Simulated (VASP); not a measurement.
# BaGa2H2 (P-3m1) in VASP: a series of runs

BaGa2H2 is run at these levels: PBEsol; tasks: single point.

Program: VASP 6.6.1. These are calculated values, not measurements. Logs are shortened: lines on timing, memory, paths and dates and some standing lists are left out, and cuts for length are marked.

### Step 1. The cell of the first run

It takes space group P-3m1 (No. 164, trigonal). Conventional cell: a = 4.387 Å, b = 4.387 Å, c = 5.220 Å, α = 90.00°, β = 90.00°, γ = 120.00°. Ba (site symmetry -3m) has 6 H at 2.61 Å and 6 Ga at 3.52 Å within 3.6 Å. Within 2.4 Å of Ga (site symmetry 3m) lie 1 H at 1.80 Å. Within 2.4 Å of H (site symmetry 3m) lie 1 Ga at 1.80 Å.

### Step 2. Single point, PBEsol

INCAR

```
SYSTEM = BaGa2H2
PREC = Accurate
ENCUT = 520
EDIFF = 1E-6
ISMEAR = 0
SIGMA = 0.15
LREAL = .False.
LASPH = .True.
NELM = 100
ALGO = Normal
ISIF = 2
LWAVE = .False.
LCHARG = .True.
GGA = PS
LELF = .True.
LVHAR = .True.
NBANDS = 27
```

KPOINTS

```
regular mesh
0
Gamma
  12 12 12
  0 0 0
```

POSCAR

```
BaGa2H2
1.0
    4.3869864269      0.0000000000      0.0000000000
   -2.1934932134      3.7992416918      0.0000000000
    0.0000000000      0.0000000000      5.2204919181
Ba Ga H
1 2 2
Direct
    0.0000000000      0.0000000000      0.0000000000
    0.3333333333      0.6666666667      0.4680000000
    0.6666666667      0.3333333333      0.5320000000
    0.3333333333      0.6666666667      0.1232000000
    0.6666666667      0.3333333333      0.8768000000
```

Potentials or basis: VASP PAW PBE potentials, release 64 (Ba_sv, Ga_d, H).

Started as:

```sh
$ cat potpaw_PBE.64/Ba_sv/POTCAR potpaw_PBE.64/Ga_d/POTCAR potpaw_PBE.64/H/POTCAR > POTCAR
$ mpirun -np 1 vasp_std > vasp.out
```

OUTCAR:

```text
SYSTEM = BaGa2H2
   PREC = Accurate
   ENCUT = 520
   EDIFF = 1E-6
   ISMEAR = 0
   LREAL = .False.
   LASPH = .True.
   NELM = 100
   ISIF = 2
   GGA = PS

 ion  position               nearest neighbor table
   1  0.000  0.000  0.000-   4 2.61   5 2.61   5 2.61   4 2.61   5 2.61   4 2.61   2 3.52   3 3.52
                             2 3.52   3 3.52   3 3.52   2 3.52   3 3.76   2 3.76   3 3.76   2 3.76
   2  0.333  0.667  0.468-   4 1.80   3 2.55   3 2.55   3 2.55   1 3.52   1 3.52   1 3.52   1 3.76
                             1 3.76   1 3.76
   3  0.667  0.333  0.532-   5 1.80   2 2.55   2 2.55   2 2.55   1 3.52   1 3.52   1 3.52   1 3.76
                             1 3.76   1 3.76
   4  0.333  0.667  0.123-   2 1.80   1 2.61   1 2.61   1 2.61
   5  0.667  0.333  0.877-   3 1.80   1 2.61   1 2.61   1 2.61

  LATTYP: Found a hexagonal cell.
 ALAT       =     4.3869864269
 C/A-ratio  =     1.1899950011

  Lattice vectors:

 A1 = (   4.3869864269,   0.0000000000,   0.0000000000)
 A2 = (  -2.1934932134,   3.7992416918,   0.0000000000)
 A3 = (   0.0000000000,   0.0000000000,   5.2204919181)

Analysis of symmetry for initial positions (statically):
=====================================================================
 Subroutine PRICEL returns:
 Original cell was already a primitive cell.

 Routine SETGRP: Setting up the symmetry group for a
 hexagonal supercell.

 Subroutine GETGRP returns: Found 12 space group operations
 (whereof 12 operations were pure point group operations)
 out of a pool of 24 trial point group operations.

The static configuration has the point symmetry D_3d.

Analysis of symmetry for dynamics (positions and initial velocities):
=====================================================================
 Subroutine PRICEL returns:
 Original cell was already a primitive cell.

 Routine SETGRP: Setting up the symmetry group for a
 hexagonal supercell.

 Subroutine GETGRP returns: Found 12 space group operations
 (whereof 12 operations were pure point group operations)
 out of a pool of 24 trial point group operations.

The dynamic configuration has the point symmetry D_3d.

 Subroutine INISYM returns: Found 12 space group operations
 (whereof 12 operations are pure point group operations),
 and found     1 'primitive' translations

----------------------------------------------------------------------------------------

                                     Primitive cell

  volume of cell :      87.0111

  direct lattice vectors                    reciprocal lattice vectors
     4.386986427  0.000000000  0.000000000     0.227946910  0.131605210  0.000000000
    -2.193493213  3.799241692  0.000000000     0.000000000  0.263210420  0.000000000
     0.000000000  0.000000000  5.220491918     0.000000000  0.000000000  0.191552830

  length of vectors
     4.386986427  4.386986427  5.220491918     0.263210420  0.263210420  0.191552830

  position of ions in fractional coordinates (direct lattice)
     0.000000000  0.000000000  0.000000000
     0.333333333  0.666666667  0.468000000
     0.666666667  0.333333333  0.532000000
     0.333333333  0.666666667  0.123200000
     0.666666667  0.333333333  0.876800000

  ion indices of the primitive-cell ions
   primitive index   ion index
                 1           1
                 2           2
                 3           3
                 4           4
                 5           5

----------------------------------------------------------------------------------------

 KPOINTS: regular mesh

Automatic generation of k-mesh.
 Grid dimensions read from file:
 generate k-points for:   12   12   12

 Generating k-lattice:

  Cartesian coordinates                     Fractional coordinates (reciprocal lattice)
     0.018995576  0.010967101  0.000000000     0.083333333  0.000000000  0.000000000
     0.000000000  0.021934202  0.000000000     0.000000000  0.083333333  0.000000000
     0.000000000  0.000000000  0.015962736     0.000000000  0.000000000  0.083333333

  Length of vectors
     0.021934202  0.021934202  0.015962736

  Shift w.r.t. Gamma in fractional coordinates (k-lattice)
     0.000000000  0.000000000  0.000000000

 Subroutine IBZKPT returns following result:
 ===========================================

 Found    193 irreducible k-points:

 Following reciprocal coordinates:
            Coordinates               Weight
  0.000000  0.000000  0.000000      1.000000
  0.083333  0.000000  0.000000      6.000000
  0.166667  0.000000  0.000000      6.000000
  0.250000 -0.000000  0.000000      6.000000
  0.333333  0.000000  0.000000      6.000000
  0.416667  0.000000  0.000000      6.000000
[... 16 lines left out ...]
  0.166667  0.000000  0.083333      6.000000
  0.000000  0.166667  0.083333      6.000000
 [... further k-points ...]
   k-points           NKPTS =    193   k-points in BZ     NKDIM =    193   number of bands    NBANDS=     27
   number of dos      NEDOS =    301   number of ions     NIONS =      5
   total plane-waves  NPLWV =  51840
   dimension x,y,z NGX =    36 NGY =   36 NGZ =   40
   dimension x,y,z NGXF=    72 NGYF=   72 NGZF=   80
   ions per type =               1   2   2
   NGX,Y,Z   is equivalent  to a cutoff of  13.64, 13.64, 12.74 a.u.
   NGXF,Y,Z  is equivalent  to a cutoff of  27.28, 27.28, 25.48 a.u.
 SYSTEM =  BaGa2H2
   PREC   = accura    normal or accurate (medium, high low for compatibility)
   ISTART =      0    job   : 0-new  1-cont  2-samecut
   ICHARG =      2    charge: 1-file 2-atom 10-const
   ISPIN  =      1    spin polarized calculation?
   LNONCOLLINEAR =      F non collinear calculations
   LSORBIT =      F    spin-orbit coupling
   LASPH  =      T    aspherical Exc in radial PAW
   ENCUT  =  520.0 eV  38.22 Ry    6.18 a.u.   8.16  8.16  9.71*2*pi/ulx,y,z
   NELM   =    100;   NELMIN=  2; NELMDL= -5     # of ELM steps
   EDIFF  = 0.1E-05   stopping-criterion for ELM
   LREAL  =      F    real-space projection
   EDIFFG = 0.1E-04   stopping-criterion for IOM
   NSW    =      0    number of steps for IOM
   IBRION =     -1    ionic relax: 0-MD 1-quasi-New 2-CG
   NFREE  =      0    steps in history (QN), initial steepest desc. (CG)
   ISIF   =      2    stress and relaxation
   ISYM   =      2    0-nonsym 1-usesym 2-fastsym
   POTIM  = 0.5000    time-step for ionic-motion
   TEBEG  =    0.0;   TEEND  =   0.0 temperature during run
   PSTRESS=    0.0 pullay stress
   NELECT =      38.0000    total number of electrons
   NUPDOWN=      -1.0000    fix difference up-down
   EMIN   =  10.00;   EMAX   =-10.00  energy-range for DOS
   EFERMI =   0.00;   METHOD = LEGACY
   ISMEAR =     0;   SIGMA  =   0.15  broadening in eV -4-tet -1-fermi 0-gaus
   EFERMI_NEDOS =   21; number of points for ismear=-14 and -15
   IALGO  =     38    algorithm
   IMIX   =      4    mixing-type and parameters
     AMIX     =   0.40;   BMIX     =  1.00
     AMIX_MAG =   1.60;   BMIX_MAG =  1.00
  volume/ion in A,a.u.               =      17.40       117.44
  Fermi-wavevector in a.u.,A,eV,Ry     =   1.242065  2.347163 20.990070  1.542727
  Thomas-Fermi vector in A             =   2.376436
   LORBIT       =      0    0 simple, 1 ext, 2 COOP (PROOUT), +10 PAW based schemes
   GGA     = PS    functional components
   LHFCALC =     F    Hartree Fock is set to
   AEXX    =    0.0000 exact exchange contribution
   IVDW    =     0    specifies the selected vdW correction
   LEPSILON=     F    determine dielectric tensor
   LRPA    =     F    only Hartree local field effects (RPA)
 non-spin polarized calculation
 Gauss-broadening in eV      SIGMA  =   0.15
  energy-cutoff  :      520.00
  volume of cell :       87.01
 maximum number of plane-waves:      2368
 NGX is ok and might be reduce to    36
   NGX = 17   NGY = 17   NGZ = 19

 number of electron      38.0000001 magnetization

 Free energy of the ion-electron system (eV)
  ---------------------------------------------------
  ext. energy  EPLUGINS =         0.00000000
  ---------------------------------------------------
  free energy    TOTEN  =       -17.63038283 eV

  energy without entropy =      -17.62381036  energy(sigma->0) =      -17.62709659

 E-fermi :   3.5610     XC(G=0):  -9.8984

 val. band max:        3.5402638050   @ k =   0.3333   0.0833   0.0833
 cond. band min:       3.5735337364   @ k =   0.3333   0.0000   0.1667
 fundamental gap:      0.0332699315
 Fermi energy:         3.5610280807

 k-point     1 :       0.0000    0.0000    0.0000
  band No.  band energies     occupation
      1     -24.2685      2.00000
      2     -11.1860      2.00000
      3     -11.0858      2.00000
      4     -11.0858      2.00000
      5     -11.0852      2.00000
      6     -11.0852      2.00000
[... 19 lines left out ...]
     26       7.5418      0.00000
     27       7.6685      0.00000

 k-point     2 :       0.0833    0.0000    0.0000
  band No.  band energies     occupation
      1     -24.2654      2.00000
      2     -11.1860      2.00000
      3     -11.1062      2.00000
      4     -11.1057      2.00000
      5     -11.0736      2.00000
      6     -11.0716      2.00000
[... 19 lines left out ...]
     26       7.8164      0.00000
     27       8.2914      0.00000

 k-point     3 :       0.1667    0.0000    0.0000
  band No.  band energies     occupation
      1     -24.2569      2.00000
      2     -11.1864      2.00000
      3     -11.1332      2.00000
      4     -11.1292      2.00000
      5     -11.0715      2.00000
      6     -11.0599      2.00000
[... 19 lines left out ...]
     26       8.3025      0.00000
     27       9.2630      0.00000

 k-point     4 :       0.2500   -0.0000    0.0000
  band No.  band energies     occupation
      1     -24.2451      2.00000
      2     -11.1879      2.00000
      3     -11.1596      2.00000
      4     -11.1512      2.00000
      5     -11.0760      2.00000
      6     -11.0489      2.00000
[... 19 lines left out ...]
     26       9.0746      0.00000
     27      10.0344      0.00000
[... 516 lines left out ...]
      4     -11.1056      2.00000
      5     -11.0736      2.00000
      6     -11.0717      2.00000
[... 19 lines left out ...]
     26       8.1724      0.00000
     27       8.2327      0.00000

 k-point    23 :       0.1667    0.0000    0.0833
  band No.  band energies     occupation
      1     -24.2567      2.00000
      2     -11.1858      2.00000
      3     -11.1327      2.00000
      4     -11.1300      2.00000
      5     -11.0713      2.00000
      6     -11.0603      2.00000
[... 19 lines left out ...]
     26       8.0228      0.00000
     27       9.5096      0.00000

 k-point    24 :       0.0000    0.1667    0.0833
  band No.  band energies     occupation
      1     -24.2567      2.00000
      2     -11.1861      2.00000
      3     -11.1339      2.00000
      4     -11.1288      2.00000
      5     -11.0720      2.00000
      6     -11.0596      2.00000
[... 19 lines left out ...]
     26       8.3375      0.00000
     27       8.9655      0.00000

 [... further k-points ...]
[... 5 lines left out ...]
  --------------------------------------------------------------------------------------
  -------------------------------------------------------------------------------------
  Total        1.2229011      1.2229011     -3.7140478      0.0000000      0.0000000      0.0000000
  in kB       22.5178684     22.5178684    -68.3885548      0.0000000      0.0000000      0.0000000
  external PRESSURE =      -7.7842727 kB  Pullay stress =       0.0000000 kB

 VOLUME and BASIS-vectors are now :
 -----------------------------------------------------------------------------
  energy-cutoff  :      520.00
  volume of cell :       87.01
      direct lattice vectors                 reciprocal lattice vectors
     4.386986427  0.000000000  0.000000000     0.227946910  0.131605210  0.000000000
    -2.193493213  3.799241692  0.000000000     0.000000000  0.263210420  0.000000000
     0.000000000  0.000000000  5.220491918     0.000000000  0.000000000  0.191552830

 POSITION                                       TOTAL-FORCE (eV/Angst)
 -----------------------------------------------------------------------------------
      0.00000      0.00000      0.00000         0.000000      0.000000      0.000000
     -0.00000      2.53283      2.44319         0.000000     -0.000000     -0.278849
      2.19349      1.26641      2.77730        -0.000000      0.000000      0.278849
     -0.00000      2.53283      0.64316         0.000000     -0.000000      0.610169
      2.19349      1.26641      4.57733         0.000000      0.000000     -0.610169
 -----------------------------------------------------------------------------------
    total drift:                               -0.000000      0.000000      0.000000

  FREE ENERGIE OF THE ION-ELECTRON SYSTEM (eV)
  ---------------------------------------------------
  free  energy   TOTEN  =       -17.6303828268 eV

  energy  without entropy=      -17.6238103592  energy(sigma->0) =      -17.62709659
```

Run time: 2.4 min. Hardware: 1 thread of Intel Xeon 6975P-C (Granite Rapids), shared host; peak memory 0.55 GiB.

Results:

- Free energy: -17.6304 eV
- Pressure: -0.8 GPa
- Largest force: 0.610 eV/Å
- Band gap on the k mesh: zero (bands 19 and 20 overlap by 1.09 eV)

Forces on the atoms (eV/Å):
```
Ba   0.000  0.000  0.000
Ga   0.000  0.000 -0.279
Ga   0.000  0.000  0.279
H    0.000  0.000  0.610
H    0.000  0.000 -0.610
```

Caveat: the stress differs along the axes, from -7 to 2 GPa; the PAW data sets were made with another functional, which shifts forces and pressure a little; spin-orbit coupling is left out, which moves the levels of the heavy elements.

### Step 3. Single point, PBEsol

INCAR

```
SYSTEM = BaGa2H2
  PREC = Accurate
  ENCUT = 520
  EDIFF = 1E-6
  ISMEAR = 0
  SIGMA = 0.15
  LREAL = .False.
  LASPH = .True.
  NELM = 60
  ALGO = Normal
  ISIF = 2
  LWAVE = .False.
  LCHARG = .False.
  GGA = PS
  NBANDS = 27
```

KPOINTS is that of step 2.

POSCAR: that of step 2 with these lines changed.

```diff
@@ -2,5 +2,5 @@
 1.0
-    4.3869864269      0.0000000000      0.0000000000
-   -2.1934932134      3.7992416918      0.0000000000
-    0.0000000000      0.0000000000      5.2204919181
+    4.5906421658      0.0000000000      0.0000000000
+   -2.2953210829      3.9756127353      0.0000000000
+    0.0000000000      0.0000000000      4.7675705274
 Ba Ga H
```

Potentials or basis: VASP PAW PBE potentials, release 64 (Ba_sv, Ga_d, H).

Started as:

```sh
$ cat potpaw_PBE.64/Ba_sv/POTCAR potpaw_PBE.64/Ga_d/POTCAR potpaw_PBE.64/H/POTCAR > POTCAR
$ mpirun -np 1 vasp_std > vasp.out
```

It took 2.3 min on 1 thread of Intel Xeon 6975P-C (Granite Rapids), shared host; peak memory 0.53 GiB.

The run converged. Its results:

```
Free energy            : -17.7577 eV
Pressure               : -1.3 GPa
Largest force          : 0.355 eV/Å
Band gap on the k mesh : zero (bands 19 and 20 overlap by 0.54 eV)
```

Forces on the atoms (eV/Å):
```
Ba   0.000  0.000  0.000
Ga   0.000  0.000  0.324
Ga   0.000  0.000 -0.324
H    0.000  0.000 -0.355
H    0.000  0.000  0.355
```

Stress tensor (GPa, compression positive):
```
-2.80  0.00  0.00
 0.00 -2.80  0.00
 0.00  0.00  1.75
```

Levels at points of the mesh, in eV from the Fermi level:
```tsv
k point	band 16	band 17	band 18	band 19	band 20	band 21	band 22	band 23
(0.00, 0.00, 0.00)	-4.69	-3.03	-0.67	-0.67	0.38	3.43	3.67	3.67
(0.50, 0.00, 0.00)	-6.93	-2.91	-1.74	-0.81	-0.15	1.97	3.01	3.07
(0.00, 0.00, 0.50)	-6.56	-2.25	-0.14	0.38	0.38	1.21	1.21	1.94
(0.50, 0.00, 0.50)	-5.90	-3.98	-3.17	-1.60	1.82	4.36	4.68	4.79
```

Caveat: the PAW data sets were made with another functional, which shifts forces and pressure a little; spin-orbit coupling is left out, which moves the levels of the heavy elements.

The gap in the log of VASP goes by the Fermi energy; the results here count the filled bands.